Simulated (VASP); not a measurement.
# MnCuO2 (C2/m) in VASP: single point with PBEsol+U

Aim: the single point of MnCuO2 with PBEsol+U.

Everything below comes from runs of VASP 6.6.1. Logs are shortened: lines on timing, memory, paths and dates and some standing lists are left out, and cuts for length are marked.

**1. The cell of the first run**

It takes space group C2/m (No. 12, monoclinic). Conventional cell: a = 5.530 Å, b = 2.884 Å, c = 5.898 Å, α = 90.00°, β = 104.60°, γ = 90.00°. Mn (site symmetry 2/m) has 6 O at 1.79 to 2.24 Å within 2.4 Å. Within 2.7 Å of Cu (site symmetry 2/m) lie 2 O at 2.04 Å. Within 2.4 Å of O (site symmetry m) lie 3 Mn at 1.79 to 2.24 Å and 1 Cu at 2.04 Å and 1 O at 2.12 Å.

**2. Single point, PBEsol+U, collinear spin, antiferromagnetic start**

The input, INCAR:

```
PREC = Accurate
ENCUT = 520
EDIFF = 1E-6
ISMEAR = -1
SIGMA = 0.1
LREAL = F
LASPH = T
NELM = 150
ALGO = Normal
ISIF = 2
LWAVE = F
LCHARG = T
ISPIN = 2
MAGMOM = 3.2 -3.2 -0.01 0.01 0 0 0 0
LORBIT = 11
LMAXMIX = 4
LDAU = T
LDAUTYPE = 2
LDAUL = 2 2 -1
LDAUU = 3.2 4.8 0
LDAUJ = 0 0 0
LDAUPRINT = 1
GGA = PS
LVHAR = T
NELECT = 71.5
NBANDS = 50
KPAR = 4
```

The input, KPOINTS:

```
Automatic mesh
0
Gamma
  9 5 4
```

The input, POSCAR:

```
MnCuO2
1.0
    2.7650000000     -1.4420000000      0.0000000000
    5.5300000000      2.8840000000      0.0000000000
    1.2782949251      1.4420000000      5.7075486875
Mn Cu O
2 2 4
Direct
    0.0000000000      0.0000000000      0.0000000000
    0.0000000000      0.5000000000      0.0000000000
    0.5000000000      0.0000000000      0.5000000000
    0.5000000000      0.5000000000      0.5000000000
    0.4160000000      0.1365000000      0.1430000000
    0.4160000000      0.6365000000      0.1430000000
    0.5840000000      0.8635000000      0.8570000000
    0.5840000000      0.3635000000      0.8570000000
```

Potentials or basis: VASP PAW PBE potentials, release 64 (Mn_pv, Cu, O).

Command:

```sh
$ cat potpaw_PBE.64/Mn_pv/POTCAR potpaw_PBE.64/Cu/POTCAR potpaw_PBE.64/O/POTCAR > POTCAR
$ mpirun -np 4 vasp_std > vasp.out
```

OUTCAR:

```text
PREC = Accurate
   ENCUT = 520
   EDIFF = 1E-6
   ISMEAR = -1
   LREAL = F
   LASPH = T
   NELM = 150
   ISIF = 2
   ISPIN = 2
   LORBIT = 11
   GGA = PS
   NELECT = 71.5

 ion  position               nearest neighbor table
   1  0.000  0.000  0.000-   7 1.79   6 1.79   8 1.79   5 1.79   5 2.24   7 2.24   2 2.88   2 2.88
                             2 3.12   2 3.12
   2  0.000  0.500  0.000-   8 1.79   5 1.79   7 1.79   6 1.79   8 2.24   6 2.24   1 2.88   1 2.88
                             1 3.12   1 3.12
   3  0.500  0.000  0.500-   5 2.04   7 2.04
   4  0.500  0.500  0.500-   6 2.04   8 2.04
   5  0.416  0.136  0.143-   1 1.79   2 1.79   3 2.04   1 2.24
   6  0.416  0.636  0.143-   2 1.79   1 1.79   4 2.04   2 2.24
   7  0.584  0.864  0.857-   2 1.79   1 1.79   3 2.04   1 2.24
   8  0.584  0.364  0.857-   1 1.79   2 1.79   4 2.04   2 2.24

  LATTYP: Found a triclinic cell.
 ALAT       =     6.0240778494
 B/A-ratio  =     1.0898519513
 C/A-ratio  =     0.5176605293
 COS(alpha) =     0.0023439221
 COS(beta)  =     0.0774592067
 COS(gamma) =     0.6704628066

  Lattice vectors:

 A1 = (   1.2782949251,   1.4420000000,   5.7075486875)
 A2 = (  -1.4867050749,  -2.8840000000,   5.7075486875)
 A3 = (   2.7650000000,  -1.4420000000,   0.0000000000)

Analysis of symmetry for initial positions (statically):
=====================================================================
 Subroutine PRICEL returns following result:

  LATTYP: Found a base centered monoclinic cell.
 ALAT       =     5.5300000000
 B/A-ratio  =     0.5215189873
 C/A-ratio  =     1.0665461121
 COS(beta)  =    -0.2520693582
[... 12 lines left out ...]
 Subroutine GETGRP returns: Found  2 space group operations
 (whereof  2 operations were pure point group operations)
 out of a pool of  2 trial point group operations.

The static configuration has the point symmetry S_2 .

Analysis of symmetry for dynamics (positions and initial velocities):
=====================================================================
 Subroutine PRICEL returns following result:

  LATTYP: Found a base centered monoclinic cell.
 ALAT       =     5.5300000000
 B/A-ratio  =     0.5215189873
 C/A-ratio  =     1.0665461121
 COS(beta)  =    -0.2520693582
[... 12 lines left out ...]
 Subroutine GETGRP returns: Found  2 space group operations
 (whereof  2 operations were pure point group operations)
 out of a pool of  2 trial point group operations.

The dynamic configuration has the point symmetry S_2 .

Analysis of structural, dynamic, and magnetic symmetry:
=====================================================================
 Subroutine PRICEL returns following result:

  LATTYP: Found a base centered monoclinic cell.
 ALAT       =     5.5300000000
 B/A-ratio  =     0.5215189873
 C/A-ratio  =     1.0665461121
 COS(beta)  =    -0.2520693582
[... 12 lines left out ...]
 Subroutine GETGRP returns: Found  2 space group operations
 (whereof  2 operations were pure point group operations)
 out of a pool of  2 trial point group operations.

The overall configuration has the point symmetry S_2 .

 Subroutine INISYM returns: Found  2 space group operations
 (whereof  2 operations are pure point group operations),
 and found     2 'primitive' translations

----------------------------------------------------------------------------------------

                                     Primitive cell

  volume of cell :      45.5135
[... 98 lines left out ...]
   NFREE  =      0    steps in history (QN), initial steepest desc. (CG)
   ISIF   =      2    stress and relaxation
   ISYM   =      2    0-nonsym 1-usesym 2-fastsym
   POTIM  = 0.5000    time-step for ionic-motion
   TEBEG  =    0.0;   TEEND  =   0.0 temperature during run
   PSTRESS=    0.0 pullay stress
   NELECT =      71.5000    total number of electrons
   NUPDOWN=      -1.0000    fix difference up-down
   EMIN   =  10.00;   EMAX   =-10.00  energy-range for DOS
   EFERMI =   0.00;   METHOD = LEGACY
   ISMEAR =    -1;   SIGMA  =   0.10  broadening in eV -4-tet -1-fermi 0-gaus
   EFERMI_NEDOS =   21; number of points for ismear=-14 and -15
   IALGO  =     38    algorithm
   IMIX   =      4    mixing-type and parameters
     AMIX     =   0.40;   BMIX     =  1.00
     AMIX_MAG =   1.60;   BMIX_MAG =  1.00
  volume/ion in A,a.u.               =      11.38        76.79
  Fermi-wavevector in a.u.,A,eV,Ry     =   1.510498  2.854427 31.043113  2.281604
  Thomas-Fermi vector in A             =   2.620680
   LORBIT       =     11    0 simple, 1 ext, 2 COOP (PROOUT), +10 PAW based schemes
 LDA+U is selected, type is set to LDAUTYPE =  2
   angular momentum for each species LDAUL =     2    2   -1
   U (eV)           for each species LDAUU =   3.2  4.8  0.0
   J (eV)           for each species LDAUJ =   0.0  0.0  0.0
   GGA     = PS    functional components
   LHFCALC =     F    Hartree Fock is set to
   AEXX    =    0.0000 exact exchange contribution
   IVDW    =     0    specifies the selected vdW correction
   LEPSILON=     F    determine dielectric tensor
   LRPA    =     F    only Hartree local field effects (RPA)
 spin polarized calculation
  energy-cutoff  :      520.00
  volume of cell :       91.03
 maximum number of plane-waves:      2467
   NGX = 11   NGY = 23   NGZ = 23

 number of electron      71.4999978 magnetization      -0.0000000

atom =   1  type =  1  l = 2

 onsite density matrix

spin component  1
[... 116 lines left out ...]
  o =  0.8714  v =  0.0000  0.0000  0.0000  0.0000  0.0000  0.0033  0.0040 -0.9985  0.0394 -0.0365      0.0000  0.0000  0.0000  0.0000  0.0000  0.0000  0.0000  0.0000  0.0000  0.0000
  o =  0.8777  v = -0.0035 -0.0002 -0.9991  0.0248 -0.0331  0.0000  0.0000  0.0000  0.0000  0.0000      0.0000  0.0000  0.0000  0.0000  0.0000  0.0000  0.0000  0.0000  0.0000  0.0000
  o =  0.9479  v = -0.0694  0.0036 -0.0323  0.0178  0.9969  0.0000  0.0000  0.0000  0.0000  0.0000      0.0000  0.0000  0.0000  0.0000  0.0000  0.0000  0.0000  0.0000  0.0000  0.0000
  o =  0.9481  v =  0.0000  0.0000  0.0000  0.0000  0.0000  0.0080  0.0152 -0.0369 -0.0126  0.9991      0.0000  0.0000  0.0000  0.0000  0.0000  0.0000  0.0000  0.0000  0.0000  0.0000
  o =  0.9495  v =  0.9974 -0.0186 -0.0060 -0.0087  0.0694  0.0000  0.0000  0.0000  0.0000  0.0000      0.0000  0.0000  0.0000  0.0000  0.0000  0.0000  0.0000  0.0000  0.0000  0.0000
  o =  0.9498  v =  0.0000  0.0000  0.0000  0.0000  0.0000  0.9996 -0.0220  0.0042  0.0183 -0.0073      0.0000  0.0000  0.0000  0.0000  0.0000  0.0000  0.0000  0.0000  0.0000  0.0000
  o =  0.9579  v =  0.0000  0.0000  0.0000  0.0000  0.0000  0.0265  0.4700 -0.0321 -0.8815 -0.0197      0.0000  0.0000  0.0000  0.0000  0.0000  0.0000  0.0000  0.0000  0.0000  0.0000
  o =  0.9588  v = -0.0204 -0.9787 -0.0050 -0.2040  0.0056  0.0000  0.0000  0.0000  0.0000  0.0000      0.0000  0.0000  0.0000  0.0000  0.0000  0.0000  0.0000  0.0000  0.0000  0.0000
  o =  0.9603  v =  0.0000  0.0000  0.0000  0.0000  0.0000  0.0106  0.8823  0.0224  0.4700 -0.0068      0.0000  0.0000  0.0000  0.0000  0.0000  0.0000  0.0000  0.0000  0.0000  0.0000
  o =  0.9632  v = -0.0059  0.2043 -0.0248 -0.9784  0.0155  0.0000  0.0000  0.0000  0.0000  0.0000      0.0000  0.0000  0.0000  0.0000  0.0000  0.0000  0.0000  0.0000  0.0000  0.0000

 number of electron      71.4999978 magnetization       0.0000000

 Free energy of the ion-electron system (eV)
  ---------------------------------------------------
  ext. energy  EPLUGINS =         0.00000000
  ---------------------------------------------------
  free energy    TOTEN  =       -51.75387332 eV

  energy without entropy =      -51.68073529  energy(sigma->0) =      -51.71730430

 E-fermi :   4.6262     XC(G=0): -11.3880

 val. band max:        4.6138968128   @ k =   0.1111   0.4000   0.2500
 cond. band min:       4.6328516349   @ k =   0.0000   0.0000   0.0000
 fundamental gap:      0.0189548221
 Fermi energy:         4.6261687837

 spin component 1

 k-point     1 :       0.0000    0.0000    0.0000
  band No.  band energies     occupation
      1     -45.5102      1.00000
      2     -45.4675      1.00000
      3     -45.1898      1.00000
      4     -42.0193      1.00000
      5     -41.8301      1.00000
      6     -41.0584      1.00000
[... 2393 lines left out ...]
     46      11.2063      0.00000
     47      14.0648      0.00000

 [... further k-points ...]

 [bands above 47 left out]

------------------------ aborting loop because EDIFF is reached ----------------------------------------

  FORCE on cell =-STRESS in cart. coord.  units (eV):
  Direction    XX          YY          ZZ          XY          YZ          ZX
  --------------------------------------------------------------------------------------
  -------------------------------------------------------------------------------------
  Total        1.7178446     12.3047625     -3.7646597     -0.1333692     -0.0229826     -8.8128575
  in kB       30.2360069    216.5777349    -66.2622686     -2.3474485     -0.4045196   -155.1162582
  external PRESSURE =      60.1838244 kB  Pullay stress =       0.0000000 kB

 VOLUME and BASIS-vectors are now :
 -----------------------------------------------------------------------------
  energy-cutoff  :      520.00
  volume of cell :       91.03
      direct lattice vectors                 reciprocal lattice vectors
     2.765000000 -1.442000000  0.000000000     0.180831826 -0.346740638  0.047103163
     5.530000000  2.884000000  0.000000000     0.090415913  0.173370319 -0.064051701
     1.278294925  1.442000000  5.707548688     0.000000000  0.000000000  0.175206565

 POSITION                                       TOTAL-FORCE (eV/Angst)
 -----------------------------------------------------------------------------------
      0.00000      0.00000      0.00000        -0.000000      0.000000     -0.000000
      2.76500      1.44200      0.00000        -0.000000      0.000000     -0.000000
      2.02165      0.00000      2.85377         0.000000      0.000000     -0.000000
      4.78665      1.44200      2.85377        -0.000000      0.000000     -0.000000
      2.08788     -0.00000      0.81618        -2.820963     -0.013220      5.531062
      4.85288      1.44200      0.81618        -2.820963     -0.013220      5.531062
      7.48541      2.88400      4.89137         2.820963      0.013220     -5.531062
      4.72041      1.44200      4.89137         2.820963      0.013220     -5.531062
 -----------------------------------------------------------------------------------
    total drift:                               -0.000000     -0.000000      0.000000

  FREE ENERGIE OF THE ION-ELECTRON SYSTEM (eV)
  ---------------------------------------------------
  free  energy   TOTEN  =       -51.7538733229 eV

  energy  without entropy=      -51.6807352864  energy(sigma->0) =      -51.71730430

 total charge

# of ion       s       p       d       tot
------------------------------------------
    1        0.369   6.487   5.007  11.863
    2        0.369   6.487   5.007  11.863
    3        0.312   0.181   9.364   9.856
    4        0.312   0.181   9.364   9.856
    5        1.566   3.483   0.000   5.048
    6        1.566   3.483   0.000   5.048
    7        1.566   3.483   0.000   5.048
    8        1.566   3.483   0.000   5.048
--------------------------------------------------
tot          7.624  27.266  28.742  63.631

 magnetization (x)

# of ion       s       p       d       tot
------------------------------------------
    1        0.031   0.025   3.415   3.470
    2       -0.031  -0.025  -3.415  -3.470
    3        0.002  -0.000  -0.010  -0.008
    4       -0.002   0.000   0.010   0.008
    5        0.004  -0.007   0.000  -0.002
    6       -0.004   0.007   0.000   0.002
    7        0.004  -0.007   0.000  -0.002
    8       -0.004   0.007   0.000   0.002
--------------------------------------------------
tot          0.000   0.000   0.000   0.000
```

It took 3.6 min on 4 MPI ranks of Intel Xeon Platinum 8375C at 2.90GHz (Ice Lake), shared host; peak memory 0.67 GiB.

What came out:

- Free energy: -51.7539 eV
- Largest force: 6.209 eV/Å
- Net moment: 0.00 μB per cell
- Site moments: Mn +3.47, -3.47; Cu -0.01, +0.01; O -0.00, +0.00 (each value once) μB
- Valence electrons inside the program's atomic spheres: Mn 11.86; Cu 9.86; O 5.05

Forces on the atoms (eV/Å):
```
Mn   0.000  0.000  0.000
Mn   0.000  0.000  0.000
Cu   0.000  0.000  0.000
Cu   0.000  0.000  0.000
O   -2.821 -0.013  5.531
O   -2.821 -0.013  5.531
O    2.821  0.013 -5.531
O    2.821  0.013 -5.531
```

Levels at points of the mesh, in eV from the Fermi level:
Spin up:
```
           k point  band 33  band 34  band 35  band 36  band 37  band 38  band 39  band 40
(0.00, 0.00, 0.00)    -2.00    -1.72    -0.91     0.01     1.18     2.72     2.96     3.26
(0.00, 0.00, 0.50)    -1.77    -1.30    -0.84    -0.10     2.31     2.34     2.98     3.05
```
Spin down:
| k point | band 32 | band 33 | band 34 | band 35 | band 36 | band 37 | band 38 | band 39 | band 40 | band 41 |
| --- | --- | --- | --- | --- | --- | --- | --- | --- | --- | --- |
| (0.00, 0.00, 0.00) | -2.05 | -2.00 | -1.72 | -0.91 | 0.01 | 1.18 | 2.72 | 2.96 | 3.26 | 3.30 |
| (0.00, 0.00, 0.50) | -2.00 | -1.77 | -1.30 | -0.84 | -0.10 | 2.31 | 2.34 | 2.98 | 3.05 | 3.67 |

Eigenvalues of the final occupation matrices:
| site | spin | trace | eigenvalues |
| --- | --- | --- | --- |
| site 1 d | 1 | 4.23 | 0.50 0.87 0.94 0.96 0.96 |
| site 1 d | 2 | 0.81 | 0.07 0.09 0.10 0.19 0.36 |
| site 2 d | 1 | 0.81 | 0.07 0.09 0.10 0.19 0.36 |
| site 2 d | 2 | 4.23 | 0.50 0.87 0.94 0.96 0.96 |
| site 3 d | 1 | 4.69 | 0.87 0.95 0.95 0.96 0.96 |
| site 3 d | 2 | 4.70 | 0.88 0.95 0.95 0.96 0.96 |
| site 4 d | 1 | 4.70 | 0.88 0.95 0.95 0.96 0.96 |
| site 4 d | 2 | 4.69 | 0.87 0.95 0.95 0.96 0.96 |

Caveat: the cell carries a net charge on a neutralising background, which shifts energy and pressure; the cell is charged against a uniform background, so pressure and absolute levels hang on convention; the PAW data sets were made with another functional, which shifts forces and pressure a little. The state reached can hang on the start; a lower one may exist.
